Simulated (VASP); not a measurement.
# MnBr2 (P-3m1) in VASP: single point with PBEsol

Aim: the single point of MnBr2 with PBEsol.

All numbers are computed with VASP 6.6.1; they aren't measurements. Logs are shortened: lines on timing, memory, paths and dates and some standing lists are left out, and cuts for length are marked.

### Step 1. The cell of the first run

It takes space group P-3m1 (No. 164, trigonal). The conventional cell has a = 3.820 Å, b = 3.820 Å, c = 6.190 Å, α = 90.00°, β = 90.00°, γ = 120.00°. Mn (site symmetry -3m) has 6 Br at 2.69 Å within 3.6 Å. Within 3.6 Å of Br (site symmetry 3m) lie 3 Mn at 2.69 Å.

### Step 2. Single point, PBEsol, collinear spin, ferromagnetic start

The input, POSCAR:

```
MnBr2
1.0
    3.8200000000      0.0000000000      0.0000000000
   -1.9100000000      3.3082170425      0.0000000000
    0.0000000000      0.0000000000      6.1900000000
Mn Br
1 2
Direct
    0.0000000000      0.0000000000      0.0000000000
    0.3333333333      0.6666666667      0.2500000000
    0.6666666667      0.3333333333      0.7500000000
```

The input, INCAR.step1:

```
PREC     = Accurate       # precision mode
ENCUT    = 520            # plane-wave cutoff, eV
EDIFF    = 1E-6           # SCF threshold, eV
ISMEAR   = -1             # smearing method
SIGMA    = 0.03           # smearing width, eV
LREAL    = False          # projectors in reciprocal space
LASPH    = True           # aspherical terms in the spheres
NELM     = 150            # most SCF steps
ALGO     = Normal         # electronic algorithm
ISIF     = 2              # what is computed and relaxed
LWAVE    = False          # write WAVECAR
LCHARG   = True           # write CHGCAR
ISPIN    = 2              # spin polarisation
MAGMOM   = 4.4 0 0        # initial moments
LMAXMIX  = 4              # l up to which the mixer works
GGA      = PS             # functional
NBANDS   = 24             # bands
```

The input, KPOINTS.step1:

```
regular mesh
0
Gamma
  8 8 4
```

The input, INCAR.step2:

```
PREC     = Accurate       # precision mode
ENCUT    = 520            # plane-wave cutoff, eV
EDIFF    = 1E-6           # SCF threshold, eV
ISMEAR   = -5             # smearing method
SIGMA    = 0.03           # smearing width, eV
LREAL    = False          # projectors in reciprocal space
LASPH    = True           # aspherical terms in the spheres
NELM     = 150            # most SCF steps
ALGO     = Normal         # electronic algorithm
ISIF     = 2              # what is computed and relaxed
LWAVE    = False          # write WAVECAR
LCHARG   = False          # write CHGCAR
ISPIN    = 2              # spin polarisation
MAGMOM   = 4.4 0 0        # initial moments
LORBIT   = 10             # projections on sites
LMAXMIX  = 4              # l up to which the mixer works
GGA      = PS             # functional
NBANDS   = 24             # bands
NEDOS    = 1001           # points of the DOS
ICHARG   = 11             # starting density
```

The input, KPOINTS.step2:

```
regular mesh
0
Gamma
  12 12 6
```

Potentials or basis: VASP PAW PBE potentials, release 64 (Mn_pv, Br).

Command:

```
cat potpaw_PBE.64/Mn_pv/POTCAR potpaw_PBE.64/Br/POTCAR > POTCAR
cp INCAR.step1 INCAR
cp KPOINTS.step1 KPOINTS
mpirun -np 1 vasp_std > vasp.out
cp INCAR.step2 INCAR
cp KPOINTS.step2 KPOINTS
mpirun -np 1 vasp_std > vasp.out
```

OUTCAR:

```text
PREC = Accurate
   ENCUT = 520
   EDIFF = 1E-6
   ISMEAR = -5
   LREAL = False
   LASPH = True
   NELM = 150
   ISIF = 2
   ISPIN = 2
   LORBIT = 10
   GGA = PS
   ICHARG = 11

 ion  position               nearest neighbor table
   1  0.000  0.000  0.000-   2 2.69   3 2.69   3 2.69   2 2.69   3 2.69   2 2.69
   2  0.333  0.667  0.250-   1 2.69   1 2.69   1 2.69
   3  0.667  0.333  0.750-   1 2.69   1 2.69   1 2.69

  LATTYP: Found a hexagonal cell.
 ALAT       =     3.8200000000
 C/A-ratio  =     1.6204188482

  Lattice vectors:

 A1 = (   3.8200000000,   0.0000000000,   0.0000000000)
 A2 = (  -1.9100000000,   3.3082170425,   0.0000000000)
 A3 = (   0.0000000000,   0.0000000000,   6.1900000000)

Analysis of symmetry for initial positions (statically):
=====================================================================
 Subroutine PRICEL returns:
 Original cell was already a primitive cell.

 Routine SETGRP: Setting up the symmetry group for a
 hexagonal supercell.

 Subroutine GETGRP returns: Found 12 space group operations
 (whereof 12 operations were pure point group operations)
 out of a pool of 24 trial point group operations.

The static configuration has the point symmetry D_3d.

Analysis of symmetry for dynamics (positions and initial velocities):
=====================================================================
 Subroutine PRICEL returns:
 Original cell was already a primitive cell.

 Routine SETGRP: Setting up the symmetry group for a
 hexagonal supercell.

 Subroutine GETGRP returns: Found 12 space group operations
 (whereof 12 operations were pure point group operations)
 out of a pool of 24 trial point group operations.

The dynamic configuration has the point symmetry D_3d.

Analysis of structural, dynamic, and magnetic symmetry:
=====================================================================
 Subroutine PRICEL returns:
 Original cell was already a primitive cell.

 Routine SETGRP: Setting up the symmetry group for a
 hexagonal supercell.

 Subroutine GETGRP returns: Found 12 space group operations
 (whereof 12 operations were pure point group operations)
 out of a pool of 24 trial point group operations.

The overall configuration has the point symmetry D_3d.

 Subroutine INISYM returns: Found 12 space group operations
 (whereof 12 operations are pure point group operations),
 and found     1 'primitive' translations

----------------------------------------------------------------------------------------

                                     Primitive cell

  volume of cell :      78.2254

  direct lattice vectors                    reciprocal lattice vectors
     3.820000000  0.000000000  0.000000000     0.261780105  0.151138814  0.000000000
    -1.910000000  3.308217042  0.000000000     0.000000000  0.302277628  0.000000000
     0.000000000  0.000000000  6.190000000     0.000000000  0.000000000  0.161550889

  length of vectors
     3.820000000  3.820000000  6.190000000     0.302277628  0.302277628  0.161550889

  position of ions in fractional coordinates (direct lattice)
     0.000000000  0.000000000  0.000000000
     0.333333333  0.666666667  0.250000000
     0.666666667  0.333333333  0.750000000

  ion indices of the primitive-cell ions
   primitive index   ion index
                 1           1
                 2           2
                 3           3

----------------------------------------------------------------------------------------

 KPOINTS: regular mesh

Automatic generation of k-mesh.
 Grid dimensions read from file:
 generate k-points for:   12   12    6

 Generating k-lattice:

  Cartesian coordinates                     Fractional coordinates (reciprocal lattice)
     0.021815009  0.012594901  0.000000000     0.083333333 -0.000000000  0.000000000
     0.000000000  0.025189802  0.000000000     0.000000000  0.083333333  0.000000000
     0.000000000  0.000000000  0.026925148     0.000000000  0.000000000  0.166666667

  Length of vectors
     0.025189802  0.025189802  0.026925148

  Shift w.r.t. Gamma in fractional coordinates (k-lattice)
     0.000000000  0.000000000  0.000000000

 TETIRR: Found   1229 inequivalent tetrahedra from     5184

 Subroutine IBZKPT returns following result:
 ===========================================

 Found    100 irreducible k-points:

 Following reciprocal coordinates:
            Coordinates               Weight
  0.000000  0.000000  0.000000      1.000000
  0.083333 -0.000000  0.000000      6.000000
  0.166667 -0.000000  0.000000      6.000000
  0.250000  0.000000  0.000000      6.000000
  0.333333 -0.000000  0.000000      6.000000
  0.416667 -0.000000  0.000000      6.000000
[... 16 lines left out ...]
  0.166667 -0.000000  0.166667      6.000000
  0.000000  0.166667  0.166667      6.000000
 [... further k-points ...]
   k-points           NKPTS =    100   k-points in BZ     NKDIM =    100   number of bands    NBANDS=     24
   number of dos      NEDOS =   1001   number of ions     NIONS =      3
   total plane-waves  NPLWV =  37632
   dimension x,y,z NGX =    28 NGY =   28 NGZ =   48
   dimension x,y,z NGXF=    56 NGYF=   56 NGZF=   96
   ions per type =               1   2
   NGX,Y,Z   is equivalent  to a cutoff of  12.19, 12.19, 12.89 a.u.
   NGXF,Y,Z  is equivalent  to a cutoff of  24.37, 24.37, 25.78 a.u.
 SYSTEM =  unknown system
   PREC   = accura    normal or accurate (medium, high low for compatibility)
   ISTART =      0    job   : 0-new  1-cont  2-samecut
   ICHARG =     11    charge: 1-file 2-atom 10-const
   ISPIN  =      2    spin polarized calculation?
   LNONCOLLINEAR =      F non collinear calculations
   LSORBIT =      F    spin-orbit coupling
   LASPH  =      T    aspherical Exc in radial PAW
   ENCUT  =  520.0 eV  38.22 Ry    6.18 a.u.   7.10  7.10 11.51*2*pi/ulx,y,z
   NELM   =    150;   NELMIN=  2; NELMDL=  0     # of ELM steps
   EDIFF  = 0.1E-05   stopping-criterion for ELM
   LREAL  =      F    real-space projection
   EDIFFG = 0.1E-04   stopping-criterion for IOM
   NSW    =      0    number of steps for IOM
   IBRION =     -1    ionic relax: 0-MD 1-quasi-New 2-CG
   NFREE  =      0    steps in history (QN), initial steepest desc. (CG)
   ISIF   =      2    stress and relaxation
   ISYM   =      2    0-nonsym 1-usesym 2-fastsym
   POTIM  = 0.5000    time-step for ionic-motion
   TEBEG  =    0.0;   TEEND  =   0.0 temperature during run
   PSTRESS=    0.0 pullay stress
   NELECT =      27.0000    total number of electrons
   NUPDOWN=      -1.0000    fix difference up-down
   EMIN   =  10.00;   EMAX   =-10.00  energy-range for DOS
   EFERMI =   0.00;   METHOD = LEGACY
   ISMEAR =    -5;   SIGMA  =   0.03  broadening in eV -4-tet -1-fermi 0-gaus
   EFERMI_NEDOS =   21; number of points for ismear=-14 and -15
   IALGO  =     38    algorithm
   IMIX   =      4    mixing-type and parameters
     AMIX     =   0.40;   BMIX     =  1.00
     AMIX_MAG =   1.60;   BMIX_MAG =  1.00
  volume/ion in A,a.u.               =      26.08       175.96
  Fermi-wavevector in a.u.,A,eV,Ry     =   1.148365  2.170096 17.942588  1.318743
  Thomas-Fermi vector in A             =   2.285041
   LORBIT       =     10    0 simple, 1 ext, 2 COOP (PROOUT), +10 PAW based schemes
   GGA     = PS    functional components
   LHFCALC =     F    Hartree Fock is set to
   AEXX    =    0.0000 exact exchange contribution
   IVDW    =     0    specifies the selected vdW correction
   LEPSILON=     F    determine dielectric tensor
   LRPA    =     F    only Hartree local field effects (RPA)
 spin polarized calculation
 Fermi weights with tetrahedron method with Bloechl corrections
  energy-cutoff  :      520.00
  volume of cell :       78.23
 maximum number of plane-waves:      2124

 number of electron      27.0000012 magnetization       4.9999198

 Free energy of the ion-electron system (eV)
  ---------------------------------------------------
  ext. energy  EPLUGINS =         0.00000000
  ---------------------------------------------------
  free energy    TOTEN  =       -15.48363320 eV

  energy without entropy =      -15.48363320  energy(sigma->0) =      -15.48363320

 E-fermi :   2.2331     XC(G=0):  -9.1422

 val. band max:        2.1793211910   @ k =   0.0000   0.0000   0.5000
 cond. band min:       3.5215432048   @ k =   0.5000   0.0000   0.0000
 fundamental gap:      1.3422220138
 Fermi energy:         2.2331010952

 spin component 1

 k-point     1 :       0.0000    0.0000    0.0000
  band No.  band energies     occupation
      1     -47.6052      1.00000
      2     -47.6052      1.00000
      3     -47.6031      1.00000
      4     -13.0952      1.00000
      5     -12.3926      1.00000
      6      -3.0565      1.00000
[... 16 lines left out ...]
     23      12.7675      0.00000
     24      12.7675      0.00000

 k-point     2 :       0.0833   -0.0000    0.0000
  band No.  band energies     occupation
      1     -47.6054      1.00000
      2     -47.6052      1.00000
      3     -47.6030      1.00000
      4     -13.0594      1.00000
      5     -12.3804      1.00000
      6      -2.9909      1.00000
[... 16 lines left out ...]
     23      12.3133      0.00000
     24      12.8251      0.00000
[... 565 lines left out ...]
     23      12.1736      0.00000
     24      13.2503      0.00000

 k-point    24 :       0.0000    0.1667    0.1667
  band No.  band energies     occupation
      1     -47.6061      1.00000
      2     -47.6054      1.00000
      3     -47.6030      1.00000
      4     -12.9276      1.00000
      5     -12.3857      1.00000
      6      -2.7138      1.00000
[... 16 lines left out ...]
     23      11.9873      0.00000
     24      12.4435      0.00000

 [... further k-points ...]

 spin component 2

 k-point     1 :       0.0000    0.0000    0.0000
  band No.  band energies     occupation
      1     -42.9208      1.00000
      2     -42.9208      1.00000
      3     -42.9135      1.00000
      4     -12.9314      1.00000
      5     -12.2590      1.00000
      6      -2.5788      1.00000
[... 16 lines left out ...]
     23      13.4718      0.00000
     24      13.4718      0.00000

 k-point     2 :       0.0833   -0.0000    0.0000
  band No.  band energies     occupation
      1     -42.9211      1.00000
      2     -42.9209      1.00000
      3     -42.9134      1.00000
      4     -12.8970      1.00000
      5     -12.2462      1.00000
      6      -2.5162      1.00000
[... 16 lines left out ...]
     23      12.9362      0.00000
     24      13.5158      0.00000
[... 565 lines left out ...]
     23      12.7061      0.00000
     24      13.6363      0.00000

 k-point    24 :       0.0000    0.1667    0.1667
  band No.  band energies     occupation
      1     -42.9221      1.00000
      2     -42.9211      1.00000
      3     -42.9133      1.00000
      4     -12.7692      1.00000
      5     -12.2498      1.00000
      6      -2.2310      1.00000
[... 16 lines left out ...]
     23      12.5082      0.00000
     24      12.9633      0.00000

 [... further k-points ...]
[... 5 lines left out ...]
  --------------------------------------------------------------------------------------
  -------------------------------------------------------------------------------------
  Total       -0.6414547     -0.6414547     -0.7237210      0.0000000      0.0000000      0.0000000
  in kB      -13.1379792    -13.1379792    -14.8229196      0.0000000      0.0000000      0.0000000
  external PRESSURE =     -13.6996260 kB  Pullay stress =       0.0000000 kB

 VOLUME and BASIS-vectors are now :
 -----------------------------------------------------------------------------
  energy-cutoff  :      520.00
  volume of cell :       78.23
      direct lattice vectors                 reciprocal lattice vectors
     3.820000000  0.000000000  0.000000000     0.261780105  0.151138814  0.000000000
    -1.910000000  3.308217042  0.000000000     0.000000000  0.302277628  0.000000000
     0.000000000  0.000000000  6.190000000     0.000000000  0.000000000  0.161550889

 POSITION                                       TOTAL-FORCE (eV/Angst)
 -----------------------------------------------------------------------------------
      0.00000      0.00000      0.00000        -0.000000      0.000000      0.000000
     -0.00000      2.20548      1.54750         0.000000     -0.000000     -0.390564
      1.91000      1.10274      4.64250        -0.000000      0.000000      0.390564
 -----------------------------------------------------------------------------------
    total drift:                                0.000000     -0.000000     -0.000000

  FREE ENERGIE OF THE ION-ELECTRON SYSTEM (eV)
  ---------------------------------------------------
  free  energy   TOTEN  =       -15.4836331975 eV

  energy  without entropy=      -15.4836331975  energy(sigma->0) =      -15.48363320

 total charge

# of ion       s       p       d       tot
------------------------------------------
    1        0.203   6.150   4.914  11.267
    2        1.606   3.221   0.019   4.847
    3        1.606   3.221   0.019   4.847
--------------------------------------------------
tot          3.416  12.592   4.953  20.961

 magnetization (x)

# of ion       s       p       d       tot
------------------------------------------
    1        0.034   0.026   4.358   4.417
    2        0.009   0.090   0.007   0.105
    3        0.009   0.090   0.007   0.105
--------------------------------------------------
tot          0.051   0.205   4.372   4.628
```

Wall time 3.7 min (1 thread of Intel Xeon Platinum 8259CL at 2.50GHz (Skylake/Cascade Lake), shared host); peak memory 0.41 GiB.

Results:

- Net moment: 5.00 μB per cell
- Site moments: Mn +4.42; Br +0.10 μB
- Valence electrons inside the program's atomic spheres: Mn 11.27; Br 4.85

Levels at points of the mesh, in eV from the valence-band top:
Spin up:
```
           k point  band 12  band 13  band 14  band 15  band 16  band 17  band 18  band 19  band 20  band 21
(0.00, 0.00, 0.00)    -1.46    -1.46    -1.32    -0.14    -0.14     2.66     4.49     7.73     7.73     9.82
(0.50, 0.00, 0.00)    -2.34    -2.10    -1.92    -0.41    -0.08     4.09     5.17     6.49     7.67     8.35
(0.00, 0.00, 0.50)    -1.94    -1.58    -1.58     0.00     0.00     4.19     4.50     7.52     7.52     8.78
(0.50, 0.00, 0.50)    -2.38    -2.10    -1.94    -0.33    -0.27     3.70     4.87     6.70     7.50     8.57
```
Spin down:
```csv
k point,band 7,band 8,band 9,band 10,band 11,band 12,band 13,band 14,band 15,band 16
"(0.00, 0.00, 0.00)",-2.31,-2.31,-1.30,-1.30,-1.18,1.73,1.73,1.84,2.68,2.68
"(0.50, 0.00, 0.00)",-3.81,-3.03,-2.54,-2.47,-2.24,1.34,2.20,2.27,2.88,2.90
"(0.00, 0.00, 0.50)",-2.74,-2.23,-2.23,-1.43,-1.43,1.72,1.72,1.85,2.80,2.80
"(0.50, 0.00, 0.50)",-4.33,-2.46,-2.46,-2.23,-2.18,1.36,2.19,2.27,2.75,2.97
```

Caveat: the PAW data sets were made with another functional, which shifts forces and pressure a little; this functional lacks dispersion, which binds layers or chains, so the pressure and a relaxed spacing across them are unreliable.
